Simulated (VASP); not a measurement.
# Nb7Rh8 (a cell with a defect) in VASP: notebook

Runs on Nb7Rh8 (a cell with a defect). Level: PBE. Tasks: single point.

All numbers are computed with VASP 6.6.1; they aren't measurements. Logs are shortened: lines on timing, memory, paths and dates and some standing lists are left out, and cuts for length are marked.

## 1. Starting point

The cell holds a defect, 15 atoms: a = 9.026 Å, b = 5.630 Å, c = 4.811 Å, α = 90.00°, β = 90.00°, γ = 90.00°.

## 2. Single point, PBE

INCAR reads:

```
SYSTEM = Nb7Rh8
PREC = Accurate
ENCUT = 520
EDIFF = 1E-6
ISMEAR = 0
SIGMA = 0.1
LREAL = Auto
LASPH = .True.
NELM = 60
ALGO = Fast
ISIF = 2
LWAVE = .False.
LCHARG = .False.
GGA = PE
NBANDS = 118
```

KPOINTS reads:

```
Automatic mesh
0
Gamma
  2 3 3
  0 0 0
```

POSCAR reads:

```
Nb7Rh8
1.0
    9.0259360000      0.0000000000      0.0000000000
    0.0000000000      5.6297020000      0.0000000000
    0.0000000000      0.0000000000      4.8111640000
Nb Rh
7 8
Direct
    0.2495551708      0.0003506402      0.9984533888
    0.1079192230      0.5003646729      0.1640935541
    0.3906184356      0.5003501073      0.8336766321
    0.5974622466      0.0003486863      0.1520688133
    0.9011321374      0.0003586335      0.8456113739
    0.6345081552      0.5003408706      0.2089107750
    0.8640024702      0.5003565020      0.7888710507
    0.1205596849      0.2560863790      0.6452561168
    0.3779450685      0.2559989854      0.3525548079
    0.1205585770      0.7446379933      0.6452494656
    0.3779472844      0.7446806243      0.3525456625
    0.6252769796      0.2391202945      0.6905331018
    0.8732850532      0.2391240247      0.3072551674
    0.6252758717      0.7615783216      0.6905333096
    0.8732782949      0.7615820518      0.3072516339
```

Potentials or basis: VASP PAW PBE potentials, release 64 (Nb_sv, Rh_pv).

On the command line:

```sh
$ cat potpaw_PBE.64/Nb_sv/POTCAR potpaw_PBE.64/Rh_pv/POTCAR > POTCAR
$ mpirun -np 1 vasp_std > vasp.out
```

OUTCAR:

```text
SYSTEM = Nb7Rh8
   PREC = Accurate
   ENCUT = 520
   EDIFF = 1E-6
   ISMEAR = 0
   LREAL = Auto
   LASPH = .True.
   NELM = 60
   ISIF = 2
   GGA = PE

 ion  position               nearest neighbor table
   1  0.250  0.000  0.998-  10 2.51   8 2.51   9 2.51  11 2.51
   2  0.108  0.500  0.164-  15 2.67  13 2.67  10 2.69   8 2.70   7 2.85   8 2.85  10 2.85  11 2.94
                             9 2.94   3 3.01
   3  0.391  0.500  0.834-  14 2.67  12 2.67  11 2.70   9 2.70   6 2.85  11 2.85   9 2.85   8 2.94
                            10 2.94   2 3.01
   4  0.597  0.000  0.152-  14 2.61  12 2.61   9 2.63  11 2.63   6 2.85   6 2.85  15 2.93  13 2.93
                            14 2.93  12 2.93
   5  0.901  0.000  0.846-  13 2.61  15 2.61  10 2.63   8 2.63   7 2.85   7 2.85  12 2.93  14 2.93
                            13 2.93  15 2.93
   6  0.635  0.500  0.209-  13 2.65  15 2.65  12 2.75  14 2.75  11 2.78   9 2.78   3 2.85   4 2.85
                             4 2.85   7 2.89  12 2.90  14 2.90
   7  0.864  0.500  0.789-  14 2.65  12 2.65  15 2.75  13 2.75   8 2.78  10 2.78   2 2.85   5 2.85
                             5 2.85   6 2.89  15 2.90  13 2.90
   8  0.121  0.256  0.645-   1 2.51   5 2.63   2 2.70   9 2.72  10 2.75  13 2.76   7 2.78   2 2.85
                            10 2.88   3 2.94
   9  0.378  0.256  0.353-   1 2.51   4 2.63   3 2.70   8 2.72  11 2.75  12 2.76   6 2.78   3 2.85
                            11 2.88   2 2.94
  10  0.121  0.745  0.645-   1 2.51   5 2.63   2 2.69  11 2.72   8 2.75  15 2.76   7 2.78   2 2.85
                             8 2.88   3 2.94
  11  0.378  0.745  0.353-   1 2.51   4 2.63   3 2.70  10 2.72   9 2.75  14 2.76   6 2.78   3 2.85
                             9 2.88   2 2.94
  12  0.625  0.239  0.691-   4 2.61   7 2.65   3 2.67  14 2.69   6 2.75   9 2.76   6 2.90  13 2.90
                             5 2.93   4 2.93  14 2.94
  13  0.873  0.239  0.307-   5 2.61   6 2.65   2 2.67  15 2.69   7 2.75   8 2.76   7 2.90  12 2.90
                             4 2.93   5 2.93  15 2.94
  14  0.625  0.762  0.691-   4 2.61   7 2.65   3 2.67  12 2.69   6 2.75  11 2.76   6 2.90  15 2.90
                             5 2.93   4 2.93  12 2.94
  15  0.873  0.762  0.307-   5 2.61   6 2.65   2 2.67  13 2.69   7 2.75  10 2.76   7 2.90  14 2.90
                             4 2.93   5 2.93  13 2.94

  LATTYP: Found a simple orthorhombic cell.
 ALAT       =     4.8111640000
 B/A-ratio  =     1.1701330489
 C/A-ratio  =     1.8760399770

  Lattice vectors:

 A1 = (   0.0000000000,   0.0000000000,  -4.8111640000)
 A2 = (   0.0000000000,   5.6297020000,   0.0000000000)
 A3 = (   9.0259360000,   0.0000000000,   0.0000000000)

Analysis of symmetry for initial positions (statically):
=====================================================================
 Subroutine PRICEL returns:
 Original cell was already a primitive cell.

 Routine SETGRP: Setting up the symmetry group for a
 simple orthorhombic supercell.

 Subroutine GETGRP returns: Found  1 space group operations
 (whereof  1 operations were pure point group operations)
 out of a pool of  8 trial point group operations.

The static configuration has the point symmetry C_1 .

Analysis of symmetry for dynamics (positions and initial velocities):
=====================================================================
 Subroutine PRICEL returns:
 Original cell was already a primitive cell.

 Routine SETGRP: Setting up the symmetry group for a
 simple orthorhombic supercell.

 Subroutine GETGRP returns: Found  1 space group operations
 (whereof  1 operations were pure point group operations)
 out of a pool of  8 trial point group operations.

The dynamic configuration has the point symmetry C_1 .

 Subroutine INISYM returns: Found  1 space group operations
 (whereof  1 operations are pure point group operations),
 and found     1 'primitive' translations

----------------------------------------------------------------------------------------

                                     Primitive cell

  volume of cell :     244.4713

  direct lattice vectors                    reciprocal lattice vectors
     9.025936000  0.000000000  0.000000000     0.110791834  0.000000000  0.000000000
     0.000000000  5.629702000  0.000000000     0.000000000  0.177629295  0.000000000
     0.000000000  0.000000000  4.811164000     0.000000000  0.000000000  0.207849909
[... 59 lines left out ...]

 Subroutine IBZKPT returns following result:
 ===========================================

 Found     10 irreducible k-points:

 Following reciprocal coordinates:
            Coordinates               Weight
  0.000000  0.000000  0.000000      1.000000
  0.500000  0.000000  0.000000      1.000000
  0.000000  0.333333  0.000000      2.000000
  0.500000  0.333333  0.000000      2.000000
  0.000000  0.000000  0.333333      2.000000
  0.500000  0.000000  0.333333      2.000000
  0.000000  0.333333  0.333333      2.000000
  0.000000 -0.333333  0.333333      2.000000
  0.500000  0.333333  0.333333      2.000000
  0.500000 -0.333333  0.333333      2.000000
   k-points           NKPTS =     10   k-points in BZ     NKDIM =     10   number of bands    NBANDS=    118
   number of dos      NEDOS =    301   number of ions     NIONS =     15
   total plane-waves  NPLWV = 105840
   dimension x,y,z NGX =    70 NGY =   42 NGZ =   36
   dimension x,y,z NGXF=   140 NGYF=   84 NGZF=   72
   ions per type =               7   8
   NGX,Y,Z   is equivalent  to a cutoff of  12.89, 12.40, 12.44 a.u.
   NGXF,Y,Z  is equivalent  to a cutoff of  25.79, 24.81, 24.88 a.u.
 SYSTEM =  Nb7Rh8
   PREC   = accura    normal or accurate (medium, high low for compatibility)
   ISTART =      0    job   : 0-new  1-cont  2-samecut
   ICHARG =      2    charge: 1-file 2-atom 10-const
   ISPIN  =      1    spin polarized calculation?
   LNONCOLLINEAR =      F non collinear calculations
   LSORBIT =      F    spin-orbit coupling
   LASPH  =      T    aspherical Exc in radial PAW
   ENCUT  =  520.0 eV  38.22 Ry    6.18 a.u.  16.78 10.47  8.95*2*pi/ulx,y,z
   NELM   =     60;   NELMIN=  2; NELMDL= -5     # of ELM steps
   EDIFF  = 0.1E-05   stopping-criterion for ELM
   LREAL  =      T    real-space projection
   EDIFFG = 0.1E-04   stopping-criterion for IOM
   NSW    =      0    number of steps for IOM
   IBRION =     -1    ionic relax: 0-MD 1-quasi-New 2-CG
   NFREE  =      0    steps in history (QN), initial steepest desc. (CG)
   ISIF   =      2    stress and relaxation
   ISYM   =      2    0-nonsym 1-usesym 2-fastsym
   POTIM  = 0.5000    time-step for ionic-motion
   TEBEG  =    0.0;   TEEND  =   0.0 temperature during run
   PSTRESS=    0.0 pullay stress
   NELECT =     211.0000    total number of electrons
   NUPDOWN=      -1.0000    fix difference up-down
   EMIN   =  10.00;   EMAX   =-10.00  energy-range for DOS
   EFERMI =   0.00;   METHOD = LEGACY
   ISMEAR =     0;   SIGMA  =   0.10  broadening in eV -4-tet -1-fermi 0-gaus
   EFERMI_NEDOS =   21; number of points for ismear=-14 and -15
   IALGO  =     68    algorithm
   IMIX   =      4    mixing-type and parameters
     AMIX     =   0.40;   BMIX     =  1.00
     AMIX_MAG =   1.60;   BMIX_MAG =  1.00
  volume/ion in A,a.u.               =      16.30       109.98
  Fermi-wavevector in a.u.,A,eV,Ry     =   1.558690  2.945497 33.055546  2.429514
  Thomas-Fermi vector in A             =   2.662158
   LORBIT       =      0    0 simple, 1 ext, 2 COOP (PROOUT), +10 PAW based schemes
   GGA     = PE    functional components
   LHFCALC =     F    Hartree Fock is set to
   AEXX    =    0.0000 exact exchange contribution
   IVDW    =     0    specifies the selected vdW correction
   LEPSILON=     F    determine dielectric tensor
   LRPA    =     F    only Hartree local field effects (RPA)
 non-spin polarized calculation
 RMM-DIIS sequential band-by-band and
 Gauss-broadening in eV      SIGMA  =   0.10
  energy-cutoff  :      520.00
  volume of cell :      244.47
 maximum number of plane-waves:      6600
 NGX is ok and might be reduce to    70
   NGX = 33   NGY = 21   NGZ = 17

 number of electron     211.0000020 magnetization

 Free energy of the ion-electron system (eV)
  ---------------------------------------------------
  ext. energy  EPLUGINS =         0.00000000
  ---------------------------------------------------
  free energy    TOTEN  =      -133.53820219 eV

  energy without entropy =     -133.47524116  energy(sigma->0) =     -133.50672168

 E-fermi :  11.2213     XC(G=0): -12.9470

 val. band max:       11.2205474698   @ k =   0.0000   0.0000   0.3333
 cond. band min:      11.2714137383   @ k =   0.5000   0.0000   0.3333
 fundamental gap:      0.0508662685
 Fermi energy:        11.2213190328

 k-point     1 :       0.0000    0.0000    0.0000
  band No.  band energies     occupation
      1     -44.1323      2.00000
      2     -43.8801      2.00000
      3     -43.8521      2.00000
      4     -43.8284      2.00000
      5     -43.8073      2.00000
      6     -43.5190      2.00000
[... 1189 lines left out ...]
    116      12.6785      0.00000
    117      12.7476      0.00000
 [bands above 117 left out]

------------------------ aborting loop because EDIFF is reached ----------------------------------------

  FORCE on cell =-STRESS in cart. coord.  units (eV):
  Direction    XX          YY          ZZ          XY          YZ          ZX
  --------------------------------------------------------------------------------------
  -------------------------------------------------------------------------------------
  Total        5.4229028      0.2651661      7.2400901     -0.0003264     -0.0012375      0.7791981
  in kB       35.5397679      1.7378039     47.4489644     -0.0021391     -0.0081100      5.1065860
  external PRESSURE =      28.2421787 kB  Pullay stress =       0.0000000 kB

 VOLUME and BASIS-vectors are now :
 -----------------------------------------------------------------------------
  energy-cutoff  :      520.00
  volume of cell :      244.47
      direct lattice vectors                 reciprocal lattice vectors
     9.025936000  0.000000000  0.000000000     0.110791834  0.000000000  0.000000000
     0.000000000  5.629702000  0.000000000     0.000000000  0.177629295  0.000000000
     0.000000000  0.000000000  4.811164000     0.000000000  0.000000000  0.207849909

 POSITION                                       TOTAL-FORCE (eV/Angst)
 -----------------------------------------------------------------------------------
      2.25247      0.00197      4.80372         0.003064     -0.000122     -0.002959
      0.97407      2.81690      0.78948         0.017448     -0.000482      0.015202
      3.52570      2.81682      4.01096        -0.013666     -0.000426     -0.014040
      5.39266      0.00196      0.73163         0.026986     -0.000611      0.011393
      8.13356      0.00202      4.06838        -0.026530     -0.000087     -0.006603
      5.72703      2.81677      1.00510        -0.019818      0.000461     -0.014233
      7.79843      2.81686      3.79539         0.016634      0.000180      0.016854
      1.08816      1.44169      3.10443        -0.003345      0.004365     -0.013999
      3.41131      1.44120      1.69620         0.002142      0.004924      0.013030
      1.08815      4.19209      3.10440        -0.003735     -0.003206     -0.013732
      3.41133      4.19233      1.69615         0.001537     -0.005057      0.013380
      5.64371      1.34618      3.32227        -0.007476      0.006354      0.000492
      7.88221      1.34620      1.47826         0.006813      0.006026     -0.003180
      5.64370      4.28746      3.32227        -0.007866     -0.006021      0.000979
      7.88215      4.28748      1.47824         0.007810     -0.006298     -0.002583
 -----------------------------------------------------------------------------------
    total drift:                               -0.000476     -0.000029      0.006516

  FREE ENERGIE OF THE ION-ELECTRON SYSTEM (eV)
  ---------------------------------------------------
  free  energy   TOTEN  =      -133.5382021937 eV

  energy  without entropy=     -133.4752411618  energy(sigma->0) =     -133.50672168
```

Run time: 9.9 min. Hardware: 1 thread of AMD EPYC 9R45 (Zen 5), shared host; peak memory 0.4 GiB.

What came out:

- Free energy: -133.5382 eV
- Pressure: 2.8 GPa
- Largest force: 0.029 eV/Å
- Band gap on the k mesh: none (metal or under the smearing width)

Forces on the atoms (eV/Å):
```
Nb   0.003  0.000 -0.003
Nb   0.017  0.000  0.015
Nb  -0.014  0.000 -0.014
Nb   0.027 -0.001  0.011
Nb  -0.027  0.000 -0.007
Nb  -0.020  0.000 -0.014
Nb   0.017  0.000  0.017
Rh  -0.003  0.004 -0.014
Rh   0.002  0.005  0.013
Rh  -0.004 -0.003 -0.014
Rh   0.002 -0.005  0.013
Rh  -0.007  0.006  0.000
Rh   0.007  0.006 -0.003
Rh  -0.008 -0.006  0.001
Rh   0.008 -0.006 -0.003
```

Stress tensor (GPa, compression positive):
```
3.55 0.00 0.51
0.00 0.17 0.00
0.51 0.00 4.74
```

Caveat: the k mesh is coarse (spacing up to 0.44 Å⁻¹), so the values aren't converged.

## 3. Single point, PBE

INCAR reads:

```
SYSTEM = Nb7Rh8
PREC = Accurate
ENCUT = 520
EDIFF = 1E-7
ISMEAR = 0
SIGMA = 0.1
LREAL = Auto
LASPH = .TRUE.
NELM = 100
ALGO = Fast
ISIF = 2
LWAVE = .FALSE.
LCHARG = .FALSE.
GGA = PE
NBANDS = 118
```

KPOINTS reads:

```
regular mesh
0
G
  2 3 3
  0 0 0
```

POSCAR reads:

```
Nb7Rh8
1.0
    9.0259360000      0.0000000000      0.0000000000
    0.0000000000      5.6297020000      0.0000000000
    0.0000000000      0.0000000000      4.8111640000
Nb Rh
7 8
Direct
    0.1879815013      0.0002554309      1.1006633738
    0.1095765580      0.5002604045      0.1747622821
    0.3794333352      0.5002517007      0.8313231476
    0.5936270765      0.0002566743      0.1567069840
    0.8850590122      0.0002540099      0.8398084123
    0.6410567281      0.5002543652      0.2012914131
    0.8717320841      0.5002552533      0.7777791403
    0.1273703913      0.2478301693      0.6588249746
    0.3790102212      0.2582404895      0.3405859788
    0.1273690618      0.7526881529      0.6588212333
    0.3790112183      0.7422662869      0.3405839003
    0.6217832699      0.2417884641      0.6905247878
    0.8763413567      0.2368725734      0.3066893999
    0.6217830483      0.7587207991      0.6905249956
    0.8763388085      0.7636409529      0.3066879450
```

Potentials or basis: VASP PAW PBE potentials, release 64 (Nb_sv, Rh_pv).

On the command line:

```sh
$ cat potpaw_PBE.64/Nb_sv/POTCAR potpaw_PBE.64/Rh_pv/POTCAR > POTCAR
$ mpirun -np 1 vasp_std > vasp.out
```

Wall time 12 min (1 thread of AMD EPYC 9R45 (Zen 5), shared host); peak memory 0.39 GiB.

The run converged. Its results:

- Free energy: -133.9190 eV
- Pressure: 2.1 GPa
- Largest force: 0.698 eV/Å
- Band gap on the k mesh: none (metal or under the smearing width)

Forces in eV/Å, atoms in the order of the input:
```
Nb  -0.529  0.000  0.456
Nb   0.049  0.000  0.047
Nb  -0.060  0.000 -0.031
Nb   0.017  0.000 -0.020
Nb  -0.100  0.000 -0.060
Nb   0.099  0.000 -0.041
Nb   0.086  0.000 -0.088
Rh   0.085 -0.039  0.029
Rh   0.055  0.011 -0.090
Rh   0.085  0.039  0.030
Rh   0.056 -0.011 -0.089
Rh   0.010  0.021 -0.024
Rh   0.068 -0.016 -0.047
Rh   0.010 -0.021 -0.024
Rh   0.068  0.017 -0.047
```

Stress tensor (GPa, compression positive):
```
1.77 0.00 0.62
0.00 0.39 0.00
0.62 0.00 4.19
```

Levels at points of the mesh, in eV from the Fermi level:
```tsv
k point	band 102	band 103	band 104	band 105	band 106	band 107	band 108	band 109	band 110	band 111
(0.00, 0.00, 0.00)	-0.74	-0.61	-0.50	-0.32	-0.24	0.09	0.11	0.27	0.39	0.76
(0.50, 0.00, 0.00)	-0.77	-0.69	-0.60	-0.54	-0.34	-0.06	0.27	0.31	0.42	0.75
```

Caveat: the k mesh is coarse (spacing up to 0.44 Å⁻¹), so the values aren't converged.
